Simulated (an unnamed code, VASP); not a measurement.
# BaSn2 in two plane-wave programs, part 2 of 2

Aim: how closely do two programs agree when they are given the same cell, functional and k mesh? The cell is taken from a series of VASP runs on this material, whose earlier steps may have relaxed, scaled or displaced it; both programs get it as it stands.

VASP 6.6.1 and the unnamed code.

So far: The structure; VASP: relaxation of cell and atoms, PBEsol, spin-orbit coupling.

## (3) the unnamed code: relaxation of cell and atoms, PBEsol, spin-orbit coupling

Level of this step: the unnamed code beside VASP: Kohn-Sham DFT, plane waves, PBEsol, spin-orbit coupling (unnamed code).

The unnamed code runs on its fully relativistic PAW (standard-fr) files.

The same cell, functional, mesh and smearing now go to the unnamed code, which takes its cutoff from its data sets.

The input, input.yaml:

```yaml
crystal:
  lattice:
    - [4.6909362867, 0.0, 0.0]
    - [-2.3454681433, 4.0624699918, 0.0]
    - [0.0, 0.0, 5.4441354648]
  atoms:
    - { symbol: Ba, position: [0.0, 0.0, 0.5] }
    - { symbol: Sn, position: [0.3333333333, 0.6666666667, 0.1033302865] }
    - { symbol: Sn, position: [0.6666666667, 0.3333333333, 0.8966697135] }
hamiltonian:
  xc: pbesol
  pseudopotentials: { kind: paw_fr }
magnetization:
  noncollinear: true
  spin_orbit: true
kpoints:
  mp_grid: { grid: [8, 8, 6] }
scf:
  occupations: { method: methfessel_paxton, width: 0.15 }
relax:
  f_tol: 0.01
  max_steps: 60
  cell: { stress_tol: 0.05 }
output:
  forces: true
  stress: true
```

The run is started by

```sh
dft run input.yaml --threads 4 --pin off --max-ram 9216MiB --backend cpu --events-out ev --progress --plain --runs-dir out
```

Numbers of over 12 decimals in the logs are rounded to 6 here.

The log of the run:

```text
Engine: dft, x86_64-unknown-linux-gnu
Pseudopotentials: kind: paw_fr
Pseudopotential: Ba, paw_fr, valence charge 10, recommended cutoff 420 eV (normal), Ba.paw#standard-fr
Pseudopotential: Sn, paw_fr, valence charge 14, recommended cutoff 420 eV (normal), Sn.paw#standard-fr
Functional definition: PBEsol
  exchange = pbesol_x
  correlation = pbesol_c
non-collinear run that drives no moment, with spin-orbit: no starting moment large enough to seed its density (crystal.atoms[].spin), no starting occupations that ask for one, no magnetisation constraint and no magnetic field, so the semilocal B_xc is pinned to zero
Crystal: 3 atoms, lattice volume = 103.748 Å³
Basis set: ecut = 420 eV, 2017 PW (Γ), exchange–correlation on 64×64×80 points (8 copies of the dense FFT grid, shifted against one another)
Bands: 46, of which v1, the nominal top of the filled ones, is band 38 counted from 1 (37 counted from 0)
Symmetry: 12 space group operations + 12 with time reversal
Magnetic group: BNS 164.86 (UNI 1316), of the structure as read, at distance tolerance 4.7e-5 Å
k-points: 50 of 384
Projection manifold: j_resolved (fully-relativistic pseudo-atomic orbitals)
Non-local potential: Ba, projectors of the file, l = 0: 3, l = 1: 4, l = 2: 4, l = 3: 4
Non-local potential: Sn, projectors of the file, l = 0: 2, l = 1: 4, l = 2: 4, l = 3: 4
PAW form: soft (Blöchl's): semilocal exchange-correlation on the pseudo side does not see the compensation charge
PAW frozen core: Ba, regenerated for the run's functional, and the local potential with it (the file was generated under x = pbe(κ = 0.804, μ = 0.219515), c = pbe(β = 0.066725))
PAW frozen core: Sn, regenerated for the run's functional, and the local potential with it (the file was generated under x = pbe(κ = 0.804, μ = 0.219515), c = pbe(β = 0.066725))
PAW one-centre angular grid: Ba, 194 points (default); XC on 64 Gauss nodes
PAW one-centre angular grid: Sn, 590 points (default); XC on 64 Gauss nodes
Initial density: superposition of atomic densities (chi_scale 0.1, normalization cell, long waves kept (reshape's long-wave potential 0.00 eV rms))
Initial wavefunctions: pseudopotential atomic-orbital guess
Functional: x = pbesol(κ = 0.804, μ = 0.123457), c = pbesol(β = 0.046)
SCF iter   1: F=—  HF=-17774.337602 eV  |F-HF|=—  |Δ(HF+E_count)|=         —  Δρ=3.42e-2  dr2=4.18e0  dr2_m=0.00e0 (ungated)  ethr=3.10e-3  |M|=0.00e0 ∫|m|=0.00e0 μB  |m|>n=0.0e0 m-floor=0.0e0 τ_xc=0.0e0  β_m=0.30  ⟨swp⟩=10.3  Hψ=6827  notcnv=0
preconditioner: auto → Kerker (q_TF=auto, 2.308 Å⁻¹)  [metal: Δε(μ)=0.021 eV  Ē_g=15.791 eV  σ=0.150 eV  W_gap=0.12  n_scr=20 (ndim 8)  ℏωp=21.9 eV  f_vac=0.000  D(μ)=0.46/eV (n_scr^D=0)]
spin=Noncollinear: Kerker preconditioning applied to the charge; magnetization (m_x, m_y, m_z) channels mix plain (no charge-response kernel on spin).
SCF iter   2: F=—  HF=-17773.727610 eV  |F-HF|=—  |Δ(HF+E_count)|=   6.10e-1  S|Δr|=    0.00e0  Δρ=2.52e-2  dr2=2.47e0  dr2_m=0.00e0 (ungated)  ethr=3.10e-3  |M|=0.00e0 ∫|m|=0.00e0 μB  |m|>n=0.0e0 m-floor=0.0e0 τ_xc=0.0e0  β_m=0.65  ⟨swp⟩=4.0  Hψ=2507  notcnv=0  defer=100
SCF iter   3: F=—  HF=-17772.989972 eV  |F-HF|=—  |Δ(HF+E_count)|=   7.38e-1  S|Δr|=    0.00e0  Δρ=5.61e-3  dr2=1.41e-1  dr2_m=0.00e0 (ungated)  ethr=3.10e-3  |M|=0.00e0 ∫|m|=0.00e0 μB  |m|>n=0.0e0 m-floor=0.0e0 τ_xc=0.0e0  β_m=0.74  ⟨swp⟩=5.6  Hψ=3114  notcnv=0  defer=100
SCF iter   4: F=—  HF=-17772.946162 eV  |F-HF|=—  |Δ(HF+E_count)|=   4.38e-2  S|Δr|=    0.00e0  Δρ=2.07e-3  dr2=9.94e-3  dr2_m=0.00e0 (ungated)  ethr=3.70e-4  |M|=0.00e0 ∫|m|=0.00e0 μB  |m|>n=0.0e0 m-floor=0.0e0 τ_xc=0.0e0  β_m=0.87  ⟨swp⟩=3.2  Hψ=1736  notcnv=0  defer=104
SCF iter   5: F=—  HF=-17772.944258 eV  |F-HF|=—  |Δ(HF+E_count)|=   1.90e-3  S|Δr|=    0.00e0  Δρ=5.77e-4  dr2=6.90e-4  dr2_m=0.00e0 (ungated)  ethr=2.62e-5  |M|=0.00e0 ∫|m|=0.00e0 μB  |m|>n=0.0e0 m-floor=0.0e0 τ_xc=0.0e0  β_m=0.94  ⟨swp⟩=2.0  Hψ=1423  notcnv=0  defer=104
SCF iter   6: F=—  HF=-17772.944164 eV  |F-HF|=—  |Δ(HF+E_count)|=   9.32e-5  S|Δr|=    0.00e0  Δρ=1.27e-4  dr2=3.35e-5  dr2_m=0.00e0 (ungated)  ethr=1.82e-6  |M|=0.00e0 ∫|m|=0.00e0 μB  |m|>n=0.0e0 m-floor=0.0e0 τ_xc=0.0e0  β_m=0.97  ⟨swp⟩=3.0  Hψ=2052  notcnv=0  defer=104
SCF iter   7: F=—  HF=-17772.944183 eV  |F-HF|=—  |Δ(HF+E_count)|=   1.84e-5  S|Δr|=    0.00e0  Δρ=5.42e-5  dr2=5.67e-6  dr2_m=0.00e0 (ungated)  ethr=8.80e-8  |M|=0.00e0 ∫|m|=0.00e0 μB  |m|>n=0.0e0 m-floor=0.0e0 τ_xc=0.0e0  β_m=0.98  ⟨swp⟩=2.0  Hψ=1953  notcnv=0  defer=104
SCF iter   8: F=—  HF=-17772.944183 eV  |F-HF|=—  |Δ(HF+E_count)|=   7.97e-9  S|Δr|=    0.00e0  Δρ=2.00e-5  dr2=8.39e-7  dr2_m=0.00e0 (ungated)  ethr=1.49e-8  |M|=0.00e0 ∫|m|=0.00e0 μB  |m|>n=0.0e0 m-floor=0.0e0 τ_xc=0.0e0  β_m=0.98  ⟨swp⟩=2.0  Hψ=1973  notcnv=0  defer=104
SCF iter   9: F=-17772.944183 eV  HF=-17772.944183 eV  |F-HF|=1.69e-8  |Δ(HF+E_count)|=   1.74e-7  S|Δr|=    0.00e0  Δρ=5.38e-6  dr2=6.91e-8  dr2_m=0.00e0 (ungated)  ethr=2.63e-10  |M|=0.00e0 ∫|m|=0.00e0 μB  |m|>n=0.0e0 m-floor=0.0e0 τ_xc=0.0e0  ⟨swp⟩=3.5  Hψ=5240  notcnv=0
SCF 1 converged in 9 iterations: F = -17772.944183 eV  dr2 = 6.91e-8
  greatest PAW one-centre occupation: 0.990 electrons in one spin orbital (limit 2), on the Sn atom at site 1 (counted from 0), in its partial waves of l = 2
relax step   1: F+E_penalty+E_count = -17772.94418274 eV  Δ(F+E_penalty+E_count) = +0.000e0 eV  max|allowed force component| = 2.645e-2 eV/Å  Δτ_max = 0.0000 Å  P = -0.297 GPa  Ω = 103.748 Å³  (9 SCF iters, dr2 threshold 1.00e-7 eV, accepted)
[...]
relax step   2: F+E_penalty+E_count = -17772.94507823 eV  Δ(F+E_penalty+E_count) = -8.955e-4 eV  max|allowed force component| = 2.258e-2 eV/Å  Δτ_max = 0.0074 Å  P = +0.015 GPa  Ω = 102.856 Å³  energy of the carried Pulay correction = +8.521e-5 eV  (4 SCF iters, dr2 threshold 2.32e-7 eV, accepted)
[...]
relax step   3: F+E_penalty+E_count = -17772.94521498 eV  Δ(F+E_penalty+E_count) = -1.367e-4 eV  max|allowed force component| = 3.230e-3 eV/Å  Δτ_max = 0.0032 Å  P = +0.005 GPa  Ω = 102.871 Å³  energy of the carried Pulay correction = +8.378e-5 eV  (4 SCF iters, dr2 threshold 3.19e-8 eV, accepted)
[...]
relax step   4: F+E_penalty+E_count = -17772.94513566 eV  Δ(F+E_penalty+E_count) = +7.933e-5 eV  max|allowed force component| = 3.228e-3 eV/Å  Δτ_max = 0.0000 Å  P = +0.005 GPa  Ω = 102.871 Å³  stress off target by 3.50e-2 GPa  SCF on the basis re-selected at this cell (its energy is not comparable with the rows above)  (6 SCF iters)
basis re-selected at this cell: Δ(F+E_penalty+E_count) = +7.933e-5 eV, ΔP = -0.000 GPa vs the last step (what re-selecting the basis moved, of the pressure what is left beyond the Pulay correction that the steps carried, after the strain that the cell walked since its last selection, with what the two solves' SCF thresholds leave and, on support functions, any second-order correction that the steps lacked; it is no m [...]
SCF converged after 6 iterations
Stability not checked: this state was not tested for a lower state beside it, because cold or Methfessel-Paxton smearing, or corrected tetrahedra, fill the levels in a way that the test cannot read (fill_not_monotonic; see scf.lower_state_search)
Magnetization: |M| = 0.0000 μB,  M = (+0.0000, +0.0000, +0.0000) μB
Absolute magnetization: 0.0000 μB (∫|m|)
  site 0: m = (+0.0000, +0.0000, +0.0000) μB, |m| = 0.0000 μB  (R = 1.42 Å)
  site 1: m = (+0.0000, +0.0000, +0.0000) μB, |m| = 0.0000 μB  (R = 1.21 Å)
  site 2: m = (+0.0000, +0.0000, +0.0000) μB, |m| = 0.0000 μB  (R = 1.21 Å)
Free energy (F): -17772.945136 eV
Harris-Foulkes:  -17772.945136 eV  (|F-HF|=0.00e0)
Internal energy: -17772.944957 eV  (E = F + TS)
E sigma→0 (E₀):  -17772.945091 eV
Entropy (-TS):   -0.000178 eV (-0.059 meV/atom)
Fermi energy:    9.327831 eV
--- Per-component energies (eV) ---
  E_band       = -252.897319
  E_kinetic    = 545.079045
  E_local      = -2516.291511  (includes V_loc(G=0)·N_el)
  E_nonlocal   = -2.247122
  E_hartree    = 1399.812080
  E_xc         = -926.325196
  E_vxc        = -330.336477  (∫ρ·V_xc dr)
  E_paw        = -13280.524962  (= ΣΔE_a)
  E_vpaw       = -748.725564  (= ΣTr[D̂ρ^β])
  E_aug_tail   = -0.000003  (compensation charges beyond the density's cutoff)
  E_ewald      = -2993.175805
  E_core_change = 0.728517  (= ΣΔE_core)
  E_smearing   = -0.000178  (= −TS)
  E_closure    = -0.000000  (closes the sum)
  Σ components = -17772.945136   (vs F -17772.945136, Δ=0.00e0)
--- Forces (eV/Å), atoms counted from 1 ---
  atom   1  Ba     0.00000000     0.00000000     0.00000000
  atom   2  Sn     0.00000000     0.00000000     0.00322809
  atom   3  Sn    -0.00000000    -0.00000000    -0.00322809
  max |Σ_I F_I| component: 1.16e-18 eV/Å
--- Stress (GPa, compression-positive) ---
        0.025627       0.000000      -0.000000
        0.000000       0.025627      -0.000000
       -0.000000      -0.000000      -0.034980
  P = ⅓ Tr σ = 0.0054 GPa (0.054 kbar)
--- Relaxed structure (3 steps of the walk, 3 accepted, 1 SCFs on fresh bases) ---
  F+E_penalty+E_count = -17772.94513566 eV   max|allowed force component| = 3.228e-3 eV/Å   (the final SCF, on the basis selected at the relaxed cell)
  cell:  # Å, volume = 102.8714 Å³
    - [4.679910, -2.8799634185117608e-11, 0]
    - [-2.339955, 4.052921, -1.8401594353811347e-18]
    - [0, -2.466006459923581e-18, 5.423614]
  atoms:
    - { symbol: Ba, position: [0, 0.0, 0.5] }
    - { symbol: Sn, position: [0.333333, 0.666667, 0.104089] }
    - { symbol: Sn, position: [0.666667, 0.333333, 0.895911] }
```

The job ended after 26 s (4 threads of Intel Xeon Platinum 8488C (Sapphire Rapids), shared host; peak memory 1 GiB).

## (4) Comparison

Known differences besides the potentials themselves: spin-orbit coupling enters by fully relativistic files in the unnamed code and inside the spheres in VASP; both relaxations stop at a tolerance, which leaves soft axes loose, and VASP keeps its plane-wave basis; the cutoff is 420 eV in the unnamed code and 450 eV in VASP; the unnamed code makes its cores anew for this functional, VASP keeps those of its PBE data sets; the unnamed code adds a Pulay correction to the stress that steers its cell, VASP none. Total energies have different zeros and are not compared.

Compared:

```
                                         quantity  unnamed   VASP  difference
                                      volume (Å³)  102.87  103.69     -0.79 %
edge a after relaxation, in the typed setting (Å)   4.680   4.690     -0.21 %
edge c after relaxation, in the typed setting (Å)   5.424   5.444     -0.37 %
```

The walks stopped with 0.01 GPa left in the unnamed code and 0.01 GPa in VASP; each walk ends within a tolerance, so the volume difference is uncertain by about these residues over the bulk modulus, most in soft cells.

## (5) Outcome

| Property | Result |
| --- | --- |
| difference in volume (relaxation of cell and atoms, PBEsol, spin-orbit coupling) | -0.79 % |

**Reading.** The difference in volume is -0.79 % (relaxation of cell and atoms, PBEsol, spin-orbit coupling), within the 1.2 % picked in this series as the mark of a large difference, as far as the stopping tolerances let one tell. How closely two codes agree says nothing of how well the functional describes the real material.

[Lines on the potential files, build, host, timing and source positions are cut from VASP's logs without a mark.]

[Logs are printed without paths, hosts, clocks, repeated set-up lines and the standing remarks that a program may print on its own settings, such as how far it seeks lower states.]

[Hosts, paths, dates, database ids (printed as entryN), source tags and the programs' standing remarks are cut or masked in the printed files.]
